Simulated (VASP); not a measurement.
# PrAl (Fm-3m) in VASP: a series of runs

Runs on PrAl. Level: PBE. Tasks: single point, relaxation of cell and atoms.

Program: VASP 6.6.1. These are calculated values, not measurements. Logs are shortened: lines on timing, memory, paths and dates and some standing lists are left out, and cuts for length are marked.

## 1. The cell of the first run

The structure is cubic, space group Fm-3m (No. 225). Conventional cell: a = 6.272 Å, b = 6.272 Å, c = 6.272 Å, α = 90.00°, β = 90.00°, γ = 90.00°. Within 4.1 Å of Pr (site symmetry m-3m) lie 6 Al at 3.14 Å. Al (site symmetry m-3m) has 6 Pr at 3.14 Å within 4.1 Å.

The cell was generated, and may not be a known phase.

## 2. Single point, PBE

The input, INCAR:

```
SYSTEM = PrAl
PREC = Accurate
ENCUT = 500
EDIFF = 1E-6
ISMEAR = 0
SIGMA = 0.1
LREAL = .False.
LASPH = .True.
NELM = 200
ALGO = Normal
ISIF = 2
LWAVE = .False.
LCHARG = .False.
GGA = PE
NBANDS = 14
GGA_COMPAT = .False.
LMAXMIX = 6
```

The input, KPOINTS:

```
Automatic mesh
0
Gamma
  16 16 16
  0 0 0
```

The input, POSCAR:

```
PrAl
1.0
    0.0000000000      3.1359352585      3.1359352585
    3.1359352585      0.0000000000      3.1359352585
    3.1359352585      3.1359352585      0.0000000000
Pr Al
1 1
Direct
    0.0000000000      0.0000000000      0.0000000000
    0.5000000000      0.5000000000      0.5000000000
```

Potentials or basis: VASP PAW PBE potentials, release 64 (Pr_3, Al), 4f in core.

Launch:

```bash
cat potpaw_PBE.64/Pr_3/POTCAR potpaw_PBE.64/Al/POTCAR > POTCAR
mpirun -np 1 vasp_std > vasp.out
```

OUTCAR:

```text
SYSTEM = PrAl
   PREC = Accurate
   ENCUT = 500
   EDIFF = 1E-6
   ISMEAR = 0
   LREAL = .False.
   LASPH = .True.
   NELM = 200
   ISIF = 2
   GGA = PE

 ion  position               nearest neighbor table
   1  0.000  0.000  0.000-   2 3.14   2 3.14   2 3.14   2 3.14   2 3.14   2 3.14
   2  0.500  0.500  0.500-   1 3.14   1 3.14   1 3.14   1 3.14   1 3.14   1 3.14

  LATTYP: Found a face centered cubic cell.
 ALAT       =     6.2718705170

  Lattice vectors:

 A1 = (   0.0000000000,   3.1359352585,   3.1359352585)
 A2 = (   3.1359352585,   0.0000000000,   3.1359352585)
 A3 = (   3.1359352585,   3.1359352585,   0.0000000000)

Analysis of symmetry for initial positions (statically):
=====================================================================
 Subroutine PRICEL returns:
 Original cell was already a primitive cell.

 Routine SETGRP: Setting up the symmetry group for a
 face centered cubic supercell.

 Subroutine GETGRP returns: Found 48 space group operations
 (whereof 48 operations were pure point group operations)
 out of a pool of 48 trial point group operations.

The static configuration has the point symmetry O_h .

Analysis of symmetry for dynamics (positions and initial velocities):
=====================================================================
 Subroutine PRICEL returns:
 Original cell was already a primitive cell.

 Routine SETGRP: Setting up the symmetry group for a
 face centered cubic supercell.

 Subroutine GETGRP returns: Found 48 space group operations
 (whereof 48 operations were pure point group operations)
 out of a pool of 48 trial point group operations.

The dynamic configuration has the point symmetry O_h .

 Subroutine INISYM returns: Found 48 space group operations
 (whereof 48 operations are pure point group operations),
 and found     1 'primitive' translations

----------------------------------------------------------------------------------------

                                     Primitive cell

  volume of cell :      61.6781

  direct lattice vectors                    reciprocal lattice vectors
     0.000000000  3.135935258  3.135935258    -0.159442067  0.159442067  0.159442067
     3.135935258  0.000000000  3.135935258     0.159442067 -0.159442067  0.159442067
     3.135935258  3.135935258  0.000000000     0.159442067  0.159442067 -0.159442067

  length of vectors
     4.434882173  4.434882173  4.434882173     0.276161761  0.276161761  0.276161761

  position of ions in fractional coordinates (direct lattice)
     0.000000000  0.000000000  0.000000000
     0.500000000  0.500000000  0.500000000

  ion indices of the primitive-cell ions
   primitive index   ion index
                 1           1
                 2           2

----------------------------------------------------------------------------------------

 KPOINTS: Automatic mesh

Automatic generation of k-mesh.
 Grid dimensions read from file:
 generate k-points for:   16   16   16

 Generating k-lattice:

  Cartesian coordinates                     Fractional coordinates (reciprocal lattice)
    -0.009965129  0.009965129  0.009965129     0.062500000  0.000000000  0.000000000
     0.009965129 -0.009965129  0.009965129     0.000000000  0.062500000  0.000000000
     0.009965129  0.009965129 -0.009965129     0.000000000  0.000000000  0.062500000

  Length of vectors
     0.017260110  0.017260110  0.017260110

  Shift w.r.t. Gamma in fractional coordinates (k-lattice)
     0.000000000  0.000000000  0.000000000

 Subroutine IBZKPT returns following result:
 ===========================================

 Found    145 irreducible k-points:

 Following reciprocal coordinates:
            Coordinates               Weight
  0.000000  0.000000  0.000000      1.000000
  0.062500  0.000000  0.000000      8.000000
  0.125000  0.000000  0.000000      8.000000
  0.187500  0.000000  0.000000      8.000000
  0.250000  0.000000  0.000000      8.000000
  0.312500  0.000000  0.000000      8.000000
[... 16 lines left out ...]
 -0.125000  0.062500  0.000000     24.000000
 -0.062500  0.062500  0.000000     12.000000
 [... further k-points ...]
   k-points           NKPTS =    145   k-points in BZ     NKDIM =    145   number of bands    NBANDS=     14
   number of dos      NEDOS =    301   number of ions     NIONS =      2
   total plane-waves  NPLWV =  32768
   dimension x,y,z NGX =    32 NGY =   32 NGZ =   32
   dimension x,y,z NGXF=    64 NGYF=   64 NGZF=   64
   ions per type =               1   1
   NGX,Y,Z   is equivalent  to a cutoff of  12.00, 12.00, 12.00 a.u.
   NGXF,Y,Z  is equivalent  to a cutoff of  23.99, 23.99, 23.99 a.u.
 SYSTEM =  PrAl
   PREC   = accura    normal or accurate (medium, high low for compatibility)
   ISTART =      0    job   : 0-new  1-cont  2-samecut
   ICHARG =      2    charge: 1-file 2-atom 10-const
   ISPIN  =      1    spin polarized calculation?
   LNONCOLLINEAR =      F non collinear calculations
   LSORBIT =      F    spin-orbit coupling
   LASPH  =      T    aspherical Exc in radial PAW
   ENCUT  =  500.0 eV  36.75 Ry    6.06 a.u.   8.09  8.09  8.09*2*pi/ulx,y,z
   NELM   =    200;   NELMIN=  2; NELMDL= -5     # of ELM steps
   EDIFF  = 0.1E-05   stopping-criterion for ELM
   LREAL  =      F    real-space projection
   EDIFFG = 0.1E-04   stopping-criterion for IOM
   NSW    =      0    number of steps for IOM
   IBRION =     -1    ionic relax: 0-MD 1-quasi-New 2-CG
   NFREE  =      0    steps in history (QN), initial steepest desc. (CG)
   ISIF   =      2    stress and relaxation
   ISYM   =      2    0-nonsym 1-usesym 2-fastsym
   POTIM  = 0.5000    time-step for ionic-motion
   TEBEG  =    0.0;   TEEND  =   0.0 temperature during run
   PSTRESS=    0.0 pullay stress
   NELECT =      14.0000    total number of electrons
   NUPDOWN=      -1.0000    fix difference up-down
   EMIN   =  10.00;   EMAX   =-10.00  energy-range for DOS
   EFERMI =   0.00;   METHOD = LEGACY
   ISMEAR =     0;   SIGMA  =   0.10  broadening in eV -4-tet -1-fermi 0-gaus
   EFERMI_NEDOS =   21; number of points for ismear=-14 and -15
   IALGO  =     38    algorithm
   IMIX   =      4    mixing-type and parameters
     AMIX     =   0.40;   BMIX     =  1.00
     AMIX_MAG =   1.60;   BMIX_MAG =  1.00
  volume/ion in A,a.u.               =      30.84       208.11
  Fermi-wavevector in a.u.,A,eV,Ry     =   0.998636  1.887148 13.568727  0.997273
  Thomas-Fermi vector in A             =   2.130872
   LORBIT       =      0    0 simple, 1 ext, 2 COOP (PROOUT), +10 PAW based schemes
   GGA     = PE    functional components
   LHFCALC =     F    Hartree Fock is set to
   AEXX    =    0.0000 exact exchange contribution
   IVDW    =     0    specifies the selected vdW correction
   LEPSILON=     F    determine dielectric tensor
   LRPA    =     F    only Hartree local field effects (RPA)
 non-spin polarized calculation
 Gauss-broadening in eV      SIGMA  =   0.10
  energy-cutoff  :      500.00
  volume of cell :       61.68
 maximum number of plane-waves:      1588
   NGX = 17   NGY = 17   NGZ = 17

 number of electron      14.0000000 magnetization

 Free energy of the ion-electron system (eV)
  ---------------------------------------------------
  ext. energy  EPLUGINS =         0.00000000
  ---------------------------------------------------
  free energy    TOTEN  =        -8.32664906 eV

  energy without entropy =       -8.30757314  energy(sigma->0) =       -8.31711110

 E-fermi :   3.1378     XC(G=0):  -9.1712

 val. band max:        3.1331565654   @ k =  -0.2500   0.3125   0.0625
 cond. band min:       3.1430686273   @ k =  -0.3750   0.2500   0.0625
 fundamental gap:      0.0099120620
 Fermi energy:         3.1377548708

 k-point     1 :       0.0000    0.0000    0.0000
  band No.  band energies     occupation
      1     -32.8082      2.00000
      2     -14.6931      2.00000
      3     -14.6931      2.00000
      4     -14.6931      2.00000
      5      -2.7572      2.00000
      6       4.3925      0.00000
      7       4.3925      0.00000
      8       4.3925      0.00000
      9       5.0522      0.00000
     10       5.0522      0.00000
     11       6.4383      0.00000
     12       6.4383      0.00000
     13       6.4383      0.00000
     14      10.0166      0.00000

 k-point     2 :       0.0625    0.0000    0.0000
  band No.  band energies     occupation
      1     -32.8077      2.00000
      2     -14.7030      2.00000
      3     -14.6942      2.00000
      4     -14.6942      2.00000
      5      -2.7004      2.00000
      6       4.2523      0.00000
      7       4.3948      0.00000
      8       4.3948      0.00000
      9       4.8728      0.00000
     10       4.8728      0.00000
     11       6.3838      0.00000
     12       6.7418      0.00000
     13       6.7418      0.00000
     14      10.1610      0.00000

 k-point     3 :       0.1250    0.0000    0.0000
  band No.  band energies     occupation
      1     -32.8061      2.00000
      2     -14.7308      2.00000
      3     -14.6974      2.00000
      4     -14.6974      2.00000
      5      -2.5329      2.00000
      6       3.8744      0.00000
      7       4.2096      0.00000
      8       4.2096      0.00000
      9       4.7870      0.00000
     10       4.7870      0.00000
     11       6.2725      0.00000
     12       7.3888      0.00000
     13       7.3888      0.00000
     14      10.5630      0.00000
[... 324 lines left out ...]
 k-point    23 :      -0.1250    0.0625    0.0000
  band No.  band energies     occupation
      1     -32.8050      2.00000
      2     -14.7472      2.00000
      3     -14.7064      2.00000
      4     -14.6968      2.00000
      5      -2.4076      2.00000
      6       3.6929      0.00000
      7       3.9374      0.00000
      8       4.0136      0.00000
      9       4.6572      0.00000
     10       5.0932      0.00000
     11       6.4686      0.00000
     12       7.2312      0.00000
     13       8.0603      0.00000
     14      10.8432      0.00000

 k-point    24 :      -0.0625    0.0625    0.0000
  band No.  band energies     occupation
      1     -32.8068      2.00000
      2     -14.7167      2.00000
      3     -14.6998      2.00000
      4     -14.6944      2.00000
      5      -2.6072      2.00000
      6       4.1068      0.00000
      7       4.2033      0.00000
      8       4.4488      0.00000
      9       4.4832      0.00000
     10       4.9690      0.00000
     11       6.5843      0.00000
     12       6.6670      0.00000
     13       7.3139      0.00000
     14      10.3914      0.00000

 [... further k-points ...]
[... 5 lines left out ...]
  --------------------------------------------------------------------------------------
  -------------------------------------------------------------------------------------
  Total        0.0624793      0.0624793      0.0624793     -0.0000000     -0.0000000      0.0000000
  in kB        1.6229896      1.6229896      1.6229896     -0.0000000     -0.0000000      0.0000000
  external PRESSURE =       1.6229896 kB  Pullay stress =       0.0000000 kB

 VOLUME and BASIS-vectors are now :
 -----------------------------------------------------------------------------
  energy-cutoff  :      500.00
  volume of cell :       61.68
      direct lattice vectors                 reciprocal lattice vectors
     0.000000000  3.135935258  3.135935258    -0.159442067  0.159442067  0.159442067
     3.135935258  0.000000000  3.135935258     0.159442067 -0.159442067  0.159442067
     3.135935258  3.135935258  0.000000000     0.159442067  0.159442067 -0.159442067

 POSITION                                       TOTAL-FORCE (eV/Angst)
 -----------------------------------------------------------------------------------
      0.00000      0.00000      0.00000         0.000000      0.000000      0.000000
      3.13594      3.13594      3.13594         0.000000     -0.000000     -0.000000
 -----------------------------------------------------------------------------------
    total drift:                                0.000000     -0.000000     -0.000000

  FREE ENERGIE OF THE ION-ELECTRON SYSTEM (eV)
  ---------------------------------------------------
  free  energy   TOTEN  =        -8.3266490635 eV

  energy  without entropy=       -8.3075731354  energy(sigma->0) =       -8.31711110
```

Wall time 2 min (1 thread of Intel Xeon 8259CL, shared host); peak memory 0.27 GiB.

What came out:

```
Free energy            : -8.3266 eV
Pressure               : 0.2 GPa
Band gap on the k mesh : zero (bands 7 and 8 overlap by 1.59 eV)
```

Levels at points of the mesh, in eV from the Fermi level:
```tsv
k point	band 5	band 6	band 7	band 8	band 9	band 10
(0.00, 0.00, 0.00)	-5.89	1.25	1.25	1.25	1.91	1.91
(0.50, 0.00, 0.00)	-3.43	-2.40	-0.33	-0.33	3.63	3.63
(0.50, 0.50, 0.00)	-4.51	-0.37	-0.34	1.92	1.92	2.90
```

Caveat: spin-orbit coupling is left out, which moves the levels of the heavy elements; the 4f electrons are frozen in the core, so they carry no moment and show no levels. Spin polarisation is off, so any magnetic state and its effect on volume and gap are missing.

## 3. Single point, PBE

The input, INCAR:

```
SYSTEM = PrAl
ALGO = Normal ; EDIFF = 1E-6
ENCUT = 500 ; GGA = PE
GGA_COMPAT = .FALSE. ; ISIF = 2
ISMEAR = -4 ; LASPH = .TRUE.
LCHARG = .TRUE. ; LELF = .TRUE.
LMAXMIX = 6 ; LREAL = .FALSE.
LVHAR = .TRUE. ; LWAVE = .FALSE.
NBANDS = 14 ; NELM = 200
PREC = Accurate ; SIGMA = 0.1
```

The input, KPOINTS:

```
k-points
0
G
  16 16 16
  0 0 0
```

POSCAR is that of step 2.

Potentials or basis: VASP PAW PBE potentials, release 64 (Pr_3, Al), 4f in core.

Launch:

```bash
cat potpaw_PBE.64/Pr_3/POTCAR potpaw_PBE.64/Al/POTCAR > POTCAR
mpirun -np 1 vasp_std > vasp.out
```

It took 2 min on 1 thread of Intel Xeon 8259CL, shared host; peak memory 0.27 GiB.

Results (log left out):

- Free energy: -8.3054 eV
- Pressure: 0.1 GPa
- Band gap on the k mesh: zero (bands 7 and 8 overlap by 1.59 eV)

Levels at points of the mesh, in eV from the Fermi level:
| k point | band 5 | band 6 | band 7 | band 8 | band 9 | band 10 |
| --- | --- | --- | --- | --- | --- | --- |
| (0.00, 0.00, 0.00) | -5.91 | 1.25 | 1.25 | 1.25 | 1.91 | 1.91 |
| (0.50, 0.00, 0.00) | -3.44 | -2.41 | -0.34 | -0.34 | 3.62 | 3.62 |
| (0.50, 0.50, 0.00) | -4.52 | -0.38 | -0.35 | 1.91 | 1.91 | 2.90 |

Caveat: spin-orbit coupling is left out, which moves the levels of the heavy elements; the 4f electrons are frozen in the core, so they carry no moment and show no levels; tetrahedron occupations give inexact forces and stress in metals.

## 4. Relaxation of cell and atoms, PBE

This run uses another cell than the first one, of 30.98 Å³/atom.

The input, INCAR:

```
SYSTEM = PrAl
PREC = Accurate
ENCUT = 500
EDIFF = 1E-7
ISMEAR = 0
SIGMA = 0.1
LREAL = .FALSE.
LASPH = .TRUE.
NELM = 200
ALGO = Normal
ISIF = 3
LWAVE = .FALSE.
LCHARG = .FALSE.
GGA = PE
IBRION = 2
NSW = 100
EDIFFG = -0.01
GGA_COMPAT = .FALSE.
NELMIN = 4
LMAXMIX = 6
```

The input, KPOINTS:

```
regular mesh
0
G
  16 16 16
  0 0 0
```

The input, POSCAR:

```
PrAl
1.0
    0.0000000000      3.1406625019      3.1406625019
    3.1406625019      0.0000000000      3.1406625019
    3.1406625019      3.1406625019      0.0000000000
Pr Al
1 1
Direct
    0.0000000000      0.0000000000      0.0000000000
    0.5000000000      0.5000000000      0.5000000000
```

Launch:

```bash
cat potpaw_PBE.64/Pr_3/POTCAR potpaw_PBE.64/Al/POTCAR > POTCAR
mpirun -np 1 vasp_std > vasp.out
```

It took 1.8 min on 1 thread of Intel Xeon 8259CL, shared host; peak memory 0.26 GiB.

It converged, with:

```
Free energy             : -8.3268 eV
Pressure after relaxing : 0.0 GPa
Band gap on the k mesh  : zero (bands 7 and 8 overlap by 1.59 eV)
```

Final structure:
```
CELL_PARAMETERS angstrom
0.00000 3.14066 3.14066
3.14066 0.00000 3.14066
3.14066 3.14066 0.00000
ATOMIC_POSITIONS crystal
Pr 0.00000 0.00000 0.00000
Al 0.50000 0.50000 0.50000
```

Levels at points of the mesh, in eV from the Fermi level:
| k point | band 3 | band 4 | band 5 | band 6 | band 7 | band 8 | band 9 | band 10 | band 11 |
| --- | --- | --- | --- | --- | --- | --- | --- | --- | --- |
| (0.00, 0.00, 0.00) | -17.85 | -17.85 | -5.89 | 1.25 | 1.25 | 1.25 | 1.91 | 1.91 | 3.29 |
| (0.50, 0.00, 0.00) | -17.87 | -17.87 | -3.44 | -2.40 | -0.33 | -0.33 | 3.61 | 3.61 | 4.35 |
| (0.50, 0.50, 0.00) | -17.93 | -17.93 | -4.50 | -0.36 | -0.35 | 1.91 | 1.91 | 2.89 | 4.28 |

Caveat: the relaxation stopped at its first step, so nothing moved; spin-orbit coupling is left out, which moves the levels of the heavy elements; the 4f electrons are frozen in the core, so they carry no moment and show no levels. Spin polarisation is off, so any magnetic state and its effect on volume and gap are missing.

## 5. Summary

```tsv
task	cell	smearing	gap on the mesh (eV)	pressure (GPa)
single point	a = 4.435 Å, angles 60.0°, 2 atoms	gaussian 0.1 eV	none	0.2
single point	a = 4.435 Å, angles 60.0°, 2 atoms	tetrahedron	none	0.1
relaxation of cell and atoms	relaxed from a = 4.442 Å, angles 60.0°, 2 atoms	gaussian 0.1 eV	none	0.0
```

Alike in all rows: level PBE; potentials or basis VASP PAW PBE potentials, release 64 (Pr_3, Al), 4f in core; no spin polarisation; k mesh 16 × 16 × 16; cutoff (eV) 500.

Caveats: spin-orbit coupling is left out, which moves the levels of the heavy elements; the 4f electrons are frozen in the core, so they carry no moment and show no levels; tetrahedron occupations give inexact forces and stress in metals (at least some runs); the relaxation stopped at its first step, so nothing moved (at least some runs).

Absolute energies hang on the potentials; compare differences alone.
